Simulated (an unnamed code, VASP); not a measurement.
# Ti7O16 (V_Ti): VASP beside the unnamed code, part 2 of 2

Wanted: the spread between two codes on one cell, functional and k mesh. The cell is taken from a series of runs on this material, whose earlier steps may have relaxed, scaled, displaced or heated it; both programs get it as it stands.

VASP 6.6.1 and the unnamed code.

So far: Starting point; the unnamed code: single point, HSE06.

## 3. VASP: single point, HSE06

Level of this step: HSE06, no spin polarisation; plane waves and PAW (Ti_sv, O) (VASP).

The same cell, functional, mesh and smearing now go to VASP, with its own data sets.

Lines of VASP's logs that name or quote its potential files are left out.

The run reads the wave functions of an earlier VASP run, which isn't shown here.

Input file INCAR:

```
SYSTEM = Ti7O16
PREC = Accurate
ENCUT = 520
EDIFF = 1E-06
NELM = 100
ISMEAR = -1
SIGMA = 0.01
LREAL = Auto
ALGO = Normal
LHFCALC = .TRUE.
AEXX = 0.25
GGA = PE
HFSCREEN = 0.208
LASPH = .TRUE.
NELECT = 184
NBANDS = 115
PRECFOCK = Fast
LORBIT = 11
LWAVE = .FALSE.
LCHARG = .FALSE.
ISIF = 2
```

Input file POSCAR:

```
Ti7O16
1.0
    0.0000000000     -7.5984101498      0.0000000000
    7.5984101498      0.0000000000      0.0000000000
   -1.8996025374      1.8996025374      4.8488570437
Ti O
7 16
Direct
    0.9978748251      0.0010683776      0.0013883190
    0.3967135518      0.1420738866      0.5360484155
    0.0184834979      0.5233128047      0.0376015403
    0.4756911032      0.9806176532      0.9653385452
    0.8750736401      0.1240769627      0.5015189633
    0.4835085759      0.5156596996      0.0013916954
    0.8570215695      0.6023188269      0.4667825033
    0.5082986410      0.2252525685      0.9322201524
    0.1021964320      0.1083562711      0.4160042653
    0.2710157852      0.0143055968      0.0881331075
    0.3933780780      0.3902741448      0.6037666622
    0.5196942118      0.7409334176      0.9679824174
    0.0918497136      0.6188968348      0.4050082891
    0.2581858632      0.4794927103      0.0347745521
    0.3801333129      0.9072735979      0.5979150216
    0.9818623266      0.2213270075      0.9129471300
    0.6057064425      0.1079325468      0.4202800021
    0.7777990239      0.0172626168      0.0899653450
    0.8909461872      0.3934599899      0.5826054268
    0.9847143952      0.7280280995      0.9148767369
    0.6088991514      0.6060723070      0.3991232287
    0.7738042320      0.4907278618      0.0706557282
    0.8910517960      0.8969026811      0.5869979845
```

Input file KPOINTS:

```
Automatic mesh
0
Gamma
1 1 1
0 0 0
```

The projector-augmented-wave data sets are Ti_sv and O (PBE family, release 64).

The run is started by

```
> export OMP_NUM_THREADS=3
> mpirun -np 1 vasp_gam
```

Numbers of over 12 decimals in the logs are rounded to 6 here.

The program printed:

```text
[banner, memory and clock lines left out]
running    1 mpi-ranks, on    1 nodes
 distrk:  each k-point on    1 cores,    1 groups
 distr:  one band on    1 cores,    1 groups
 Offloading initialized ...    1 GPUs detected
 POSCAR found type information on POSCAR TiO
 POSCAR found :  2 types and      23 ions
 LDA part: xc-table for (Slater+PW92), standard interpolation
 found WAVECAR, reading the header
 POSCAR, INCAR and KPOINTS ok, starting setup
 FFT: planning ... GRIDC
 FFT: planning ... GRID_SOFT
 FFT: planning ... GRID
 reading WAVECAR
 the WAVECAR file was read successfully
 initial charge from wavefunction
 entering main loop
       N       E                     dE             d eps       ncg     rms          rms(c)
DAV:   1    -0.233094826114E+03   -0.23309E+03   -0.93225E+00   260   0.158E+01    0.871E+00
DAV:   2    -0.232147093380E+03    0.94773E+00   -0.27126E+00   308   0.122E+01    0.252E+00
DAV:   3    -0.232275855597E+03   -0.12876E+00   -0.71482E-01   316   0.353E+00    0.204E+00
DAV:   4    -0.232233322087E+03    0.42534E-01   -0.19754E-01   313   0.249E+00    0.828E-01
DAV:   5    -0.232243684249E+03   -0.10362E-01   -0.32381E-02   260   0.679E-01    0.553E-01
DAV:   6    -0.232241384051E+03    0.23002E-02   -0.75948E-03   329   0.532E-01    0.268E-01
DAV:   7    -0.232242126974E+03   -0.74292E-03   -0.20600E-03   308   0.193E-01    0.195E-01
DAV:   8    -0.232242076477E+03    0.50497E-04   -0.63811E-04   321   0.168E-01    0.105E-01
DAV:   9    -0.232242154480E+03   -0.78003E-04   -0.14350E-04   276   0.543E-02    0.638E-02
DAV:  10    -0.232242167815E+03   -0.13336E-04   -0.38171E-05   321   0.342E-02    0.389E-02
DAV:  11    -0.232242180434E+03   -0.12618E-04   -0.16878E-05   308   0.190E-02    0.249E-02
DAV:  12    -0.232242185341E+03   -0.49072E-05   -0.34640E-06   209   0.113E-02    0.151E-02
DAV:  13    -0.232242187892E+03   -0.25507E-05   -0.15968E-06   153   0.649E-03    0.901E-03
DAV:  14    -0.232242189220E+03   -0.13284E-05   -0.65959E-07   153   0.415E-03    0.563E-03
DAV:  15    -0.232242189919E+03   -0.69879E-06   -0.39720E-07   153   0.316E-03
   1 F= -.23224219E+03 E0= -.23224219E+03  d E =-.597478E-13
```

Parts of OUTCAR (step 3):

```text
NELECT = 184

 ion  position               nearest neighbor table
   1  0.998  0.001  0.001-  18 1.89  16 1.89  20 1.96  10 1.96  23 2.01   9 2.01
   2  0.397  0.142  0.536-  11 1.79  17 1.89   8 1.93  15 1.94   9 2.09  10 2.18
   3  0.018  0.523  0.038-  13 1.79  14 1.86  20 1.89  22 1.95  16 2.15  19 2.21
   4  0.476  0.981  0.965-  15 1.79  12 1.86  10 1.89   8 1.95  18 2.15  17 2.21
   5  0.875  0.124  0.502-  17 1.93  19 1.93   9 1.93  23 1.93  16 2.00  18 2.00
   6  0.484  0.516  0.001-  12 1.81  14 1.81  11 1.94  21 1.94  22 2.13   8 2.13
   7  0.857  0.602  0.467-  21 1.79  19 1.89  22 1.93  13 1.94  23 2.09  20 2.18
   8  0.508  0.225  0.932-   2 1.93   4 1.95   6 2.13
   9  0.102  0.108  0.416-   5 1.93   1 2.01   2 2.09
  10  0.271  0.014  0.088-   4 1.89   1 1.96   2 2.18
  11  0.393  0.390  0.604-   2 1.79   6 1.94
  12  0.520  0.741  0.968-   6 1.81   4 1.86
  13  0.092  0.619  0.405-   3 1.79   7 1.94
  14  0.258  0.479  0.035-   6 1.81   3 1.86
  15  0.380  0.907  0.598-   4 1.79   2 1.94
  16  0.982  0.221  0.913-   1 1.89   5 2.00   3 2.15
  17  0.606  0.108  0.420-   2 1.89   5 1.93   4 2.21
  18  0.778  0.017  0.090-   1 1.89   5 2.00   4 2.15
  19  0.891  0.393  0.583-   7 1.89   5 1.93   3 2.21
  20  0.985  0.728  0.915-   3 1.89   1 1.96   7 2.18
  21  0.609  0.606  0.399-   7 1.79   6 1.94
  22  0.774  0.491  0.071-   7 1.93   3 1.95   6 2.13
  23  0.891  0.897  0.587-   5 1.93   1 2.01   7 2.09

  LATTYP: Found a base centered monoclinic cell.
 ALAT       =    10.7457746863
 B/A-ratio  =     1.0000000000
 C/A-ratio  =     0.5158604145
 COS(beta)  =    -0.4846272227

 Subroutine GETGRP returns: Found  1 space group operations
 (whereof  1 operations were pure point group operations)

The static configuration has the point symmetry C_1 .

 Found      1 irreducible k-points:

   k-points           NKPTS =      1   k-points in BZ     NKDIM =      1   number of bands    NBANDS=    115

   dimension x,y,z NGX =    60 NGY =   60 NGZ =   42
   dimension x,y,z NGXF=   120 NGYF=  120 NGZF=   84

   ENCUT  =  520.0 eV  38.22 Ry    6.18 a.u.  14.13 14.13 10.31*2*pi/ulx,y,z

 k-points in reciprocal lattice and weights: Automatic mesh
   0.00000000  0.00000000  0.00000000       1.000

  exchange ACFDT corr.  =         0.00000000  see jH, gK, PRB 81, 115126

 average (electrostatic) potential at core
       1 -73.3018       2 -72.6229       3 -72.6618       4 -72.6613       5 -73.3604
       6 -72.5557       7 -72.6204       8 -64.7127       9 -65.0634      10 -65.1594
      11 -64.2660      12 -64.5679      13 -64.5510      14 -64.5668      15 -64.5495
      16 -65.1132      17 -65.0323      18 -65.1140      19 -65.0334      20 -65.1589
      21 -64.2647      22 -64.7139      23 -65.0647

 E-fermi :   1.8086

 k-point     1 :       0.0000    0.0000    0.0000
  band No.  band energies     occupation
    ...
     88       1.0568      2.00000
     89       1.2729      2.00000
     90       1.2946      2.00000
     91       1.4555      2.00000
     92       1.5088      2.00000
     93       5.8729      0.00000
     94       6.2300      0.00000
     95       6.3999      0.00000
     96       6.5092      0.00000
     97       6.5745      0.00000
    ...

  Total       27.0765511     27.0446512     24.9305860      0.2057632     -1.1670367      1.1735252
  in kB      154.9598125    154.7772486    142.6783980      1.1775882     -6.6789817      6.7161156
  external PRESSURE =     150.8051531 kB  Pullay stress =       0.0000000 kB

  energy-cutoff  :      520.00
  volume of cell :      279.95
      direct lattice vectors                 reciprocal lattice vectors
     0.000000000 -7.598410150  0.000000000     0.000000000 -0.131606478  0.051558542
     7.598410150  0.000000000  0.000000000     0.131606478  0.000000000  0.051558542
    -1.899602537  1.899602537  4.848857044    -0.000000000  0.000000000  0.206234168

 POSITION                                       TOTAL-FORCE (eV/Angst)
 -----------------------------------------------------------------------------------
      0.00548     -7.57962      0.00673         0.053286      0.044036      0.004430
      0.06126     -1.99611      2.59922         0.183996     -0.042091      0.085699
      3.90492     -0.06902      0.18232        -0.077056     -0.148474      0.222565
      5.61738     -1.78074      4.68079        -0.144301     -0.078697     -0.219650
     -0.00990     -5.69648      2.43179         0.013632      0.013405      0.010607
      3.91555     -3.67125      0.00675         0.074557      0.082556      0.003442
      3.68996     -5.62530      2.26336        -0.028014      0.193903     -0.082211
     -0.05929     -2.09141      4.52020        -0.100204      0.178874     -0.324247
      0.03309      0.01371      2.01715        -0.038134      0.154462     -0.210982
     -0.05872     -1.89187      0.42734         0.035256     -0.009703      0.029820
      1.81855     -1.84213      2.92758        -0.548174     -0.073425      0.272227
      3.79113     -2.11007      4.69361         0.003418      0.251133      0.090186
      3.93328      0.07144      1.96383        -0.083593      0.363261     -0.545063
      3.57732     -1.89574      0.16862         0.254043      0.004084     -0.091240
      5.75804     -1.75261      2.89920         0.362793     -0.077241      0.536387
     -0.05250     -5.72636      4.42675        -0.197574      0.030942     -0.211335
      0.02175     -3.80404      2.03788        -0.020269     -0.015711     -0.019143
     -0.03973     -5.73914      0.43623         0.030199     -0.199486      0.205764
      1.88295     -5.66306      2.82497        -0.024739     -0.025481      0.017273
      3.79395     -5.74436      4.43611        -0.006344      0.035025     -0.032058
      3.84701     -3.86849      1.93529        -0.079758     -0.542882     -0.275422
      3.59453     -5.74546      0.34260         0.178678     -0.105267      0.324228
      5.69997     -5.65551      2.84627         0.158300     -0.033220      0.208724
 -----------------------------------------------------------------------------------
    total drift:                               -0.000740      0.002004      0.016539

  FREE ENERGIE OF THE ION-ELECTRON SYSTEM (eV)
  ---------------------------------------------------
  free  energy   TOTEN  =      -232.2421899188 eV

  energy  without entropy=     -232.2421899188  energy(sigma->0) =     -232.24218992

 total charge
# of ion       s       p       d       tot
------------------------------------------
    1        2.241   6.319   1.747  10.307
    2        2.241   6.321   1.833  10.396
    3        2.245   6.325   1.836  10.407
    4        2.245   6.325   1.836  10.407
    5        2.239   6.316   1.725  10.280
    6        2.244   6.339   1.792  10.374
    7        2.242   6.321   1.834  10.397
    8        1.575   3.556   0.000   5.131
    9        1.572   3.551   0.000   5.123
   10        1.572   3.568   0.000   5.140
   11        1.590   3.517   0.000   5.107
   12        1.584   3.552   0.000   5.135
   13        1.592   3.513   0.000   5.105
   14        1.584   3.552   0.000   5.135
   15        1.592   3.513   0.000   5.105
   16        1.575   3.552   0.000   5.127
   17        1.573   3.565   0.000   5.138
   18        1.575   3.552   0.000   5.127
   19        1.573   3.565   0.000   5.138
   20        1.572   3.568   0.000   5.140
   21        1.590   3.517   0.000   5.107
   22        1.575   3.556   0.000   5.131
   23        1.572   3.551   0.000   5.123
--------------------------------------------------
tot         40.963 101.015  12.603 154.582
```

This run has no spin polarisation, so a moment on Ti, if there is one, isn't seen. The cell is charged against a uniform background.

The run ends at a pressure of 15.08 GPa, with forces up to 0.66 eV/Å.

## 4. Differences

Known differences besides the potentials themselves: exact exchange at q = 0 is treated differently, which shows on coarse meshes; VASP keeps PBE cores, the unnamed code makes them for the functional; the cutoff is 420 eV in the unnamed code and 520 eV in VASP (PREC = Accurate, projectors in real space); VASP takes a coarser grid for exact exchange (PRECFOCK = Fast). Total energies have different zeros and are not compared.

The two programs side by side:

```
              quantity  unnamed  VASP  difference
gap on the k mesh (eV)   4.317  4.364      -0.047
```

Forces on 7 of the 23 atoms, those with the largest forces and the largest differences (eV/Å; atoms numbered as in POSCAR):

```
atom         unnamed x, y, z            VASP x, y, z
 Ti4  -0.131, -0.088, -0.289  -0.144, -0.079, -0.220
  O8   -0.121, 0.189, -0.350   -0.100, 0.179, -0.324
 O11   -0.677, -0.078, 0.300   -0.548, -0.073, 0.272
 O13   -0.085, 0.415, -0.635   -0.084, 0.363, -0.545
 O15    0.416, -0.081, 0.633    0.363, -0.077, 0.536
 O21  -0.082, -0.673, -0.303  -0.080, -0.543, -0.275
 O22    0.188, -0.125, 0.352    0.179, -0.105, 0.324
```

The forces differ by 36 meV/Å r.m.s., which is 18.3 % of the r.m.s. force of 0.195 eV/Å (both taken over all components). A gap on the mesh is an upper bound, since the band edges may lie between its points. The cell carries a charge of -4 e against a uniform background, so its pressure also hangs on how the neutralising background is counted, and in a defect's cell a gap may be the spacing between its levels.

## 5. Outcome

```yaml
r_m_s_force_difference_single_point_hse06: 36 meV/Å
difference_in_gap_on_the_k_mesh_single_point_hse06: -0.047 eV
```

The r.m.s. force difference is 36 meV/Å (single point, HSE06), beyond the 12 meV/Å picked in this series as the mark of a large difference. What causes the difference of the single point, HSE06 pair stays open here. Such differences can come from data sets, numerical settings and the points named under the comparisons, not from the functional's error against experiment.

[Lines on the potential files, build, host, timing and source positions are cut from VASP's logs without a mark.]

[Logs are printed without paths, hosts, clocks, repeated set-up lines and the standing remarks that a program may print on its own settings, such as how far it seeks lower states.]

[Hosts, paths, dates, database ids (printed as entryN), source tags and the programs' standing remarks are cut or masked in the printed files.]

[VASP runs that did not converge can be left out without a line of their own.]
